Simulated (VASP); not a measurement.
Si, 2 atoms in the cell. Symmetry: Fd-3m, No. 227, cubic system. The conventional cell has a = 5.444 Å, b = 5.444 Å, c = 5.444 Å, α = 90.00°, β = 90.00°, γ = 90.00°. Si (site symmetry -43m) has 4 Si at 2.36 Å as nearest neighbours. 

```yaml
Program: VASP 6.6.1
Task: single point
Functional: RPBE
Potentials_or_basis: VASP PAW PBE potentials, release 64 (Si)
Cutoff: 520 eV
k_mesh: 8 × 8 × 8
Occupations: fermi-dirac, width 0.05 eV
Spin: no spin polarisation
Dipole_correction: no
Further_INCAR_settings: ALGO = Normal; EDIFF = 1e-06; NBANDS = 11
```

Potentials or basis: VASP PAW PBE potentials, release 64 (Si).

Run with:

```console
$ cat potpaw_PBE.64/Si/POTCAR > POTCAR
$ mpirun -np 1 vasp_std > vasp.out
```

Hardware: 1 thread of Intel Xeon 6975P-C (shared host).

Question: How long does it take, and how much memory?

Answer: Wall time 12 s on 1 thread of Intel Xeon 6975P-C (shared host), peak memory 0.16 GiB. Counts: scf iterations 12, k points 29.
